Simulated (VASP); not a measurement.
Write the native input for VASP 6.6.1 that does the following.

* Task: single point
* Functional: PBE
* Potentials or basis: VASP PAW PBE potentials, release 64 (Zn, Ca_sv, Sb)
* Cutoff: 520 eV
* k mesh: 2 × 2 × 2
* Occupations: gaussian, width 0.1 eV
* Spin: no spin polarisation
* Dipole correction: no
* Further INCAR settings: LREAL = Auto; ALGO = Fast; EDIFF = 1e-06; NBANDS = 97

The structure of Ca4Zn7Sb8 (a cell with a defect) lies in POSCAR:

```
Ca4Zn7Sb8
1.0
    8.9944926200      0.0000003600      0.0000000000
   -4.4972460000      7.7894592800      0.0000000000
    0.0000000000      0.0000000000      7.5585330000
Zn Ca Sb
7 4 8
Direct
    0.1773018319      0.3381402793      0.6450284731
    0.3411140972      0.1607944573      0.3704582622
    0.3411139072      0.6792920647      0.3704598498
    0.6602118668      0.3388337582      0.6288505984
    0.8240049405      0.1614869092      0.3542544565
    0.6602154357      0.8203635878      0.6288483493
    1.0006498866      0.7498015497      0.4996582009
    0.0006575617      0.0112394194     -0.0003500679
    0.0006571519      0.4883946193     -0.0003503325
    0.5183743621      0.0086760597      0.0027632346
    0.4829317008      0.4909521558     -0.0034347935
    0.1700116935      0.3344929147      0.2702136777
    0.3269128234      0.1493545111      0.7360416367
    0.1793659987      0.8391700503      0.2224327128
    0.3269135412      0.6765368035      0.7360420336
    0.6744015918      0.3502764003      0.2632692085
    0.8312950285      0.1651368413      0.7291062962
    0.6744000321      0.8230975382      0.2632659009
    0.8219346283      0.6604577441      0.7768889810
```

One way to write it, as run:

INCAR

```
SYSTEM = Ca4Zn7Sb8
PREC = Accurate ; ENCUT = 520
EDIFF = 1E-6 ; ISMEAR = 0
SIGMA = 0.1 ; LREAL = Auto
LASPH = .TRUE. ; NELM = 100
ALGO = Fast ; ISIF = 2
LWAVE = .FALSE. ; LCHARG = .FALSE.
GGA = PE ; NBANDS = 97
```

KPOINTS

```
Automatic mesh
0
G
  2 2 2
  0 0 0
```

Potentials or basis: VASP PAW PBE potentials, release 64 (Zn, Ca_sv, Sb).

The run is started by

```console
$ cat potpaw_PBE.64/Zn/POTCAR potpaw_PBE.64/Ca_sv/POTCAR potpaw_PBE.64/Sb/POTCAR > POTCAR
$ mpirun -np 1 vasp_std > vasp.out
```

Results of the run:

| Property | Result |
| --- | --- |
| Pressure | -0.7 GPa |
| Largest force | 0.050 eV/Å |
| Band gap on the k mesh | none (metal or under the smearing width) |

Caveat: the k mesh is coarse (spacing up to 0.42 Å⁻¹), so the values aren't converged.

Run time: 14 min on 1 thread of Intel(R) Xeon(R) Platinum 8488C (Sapphire Rapids), on a shared host, peak memory 0.75 GiB.
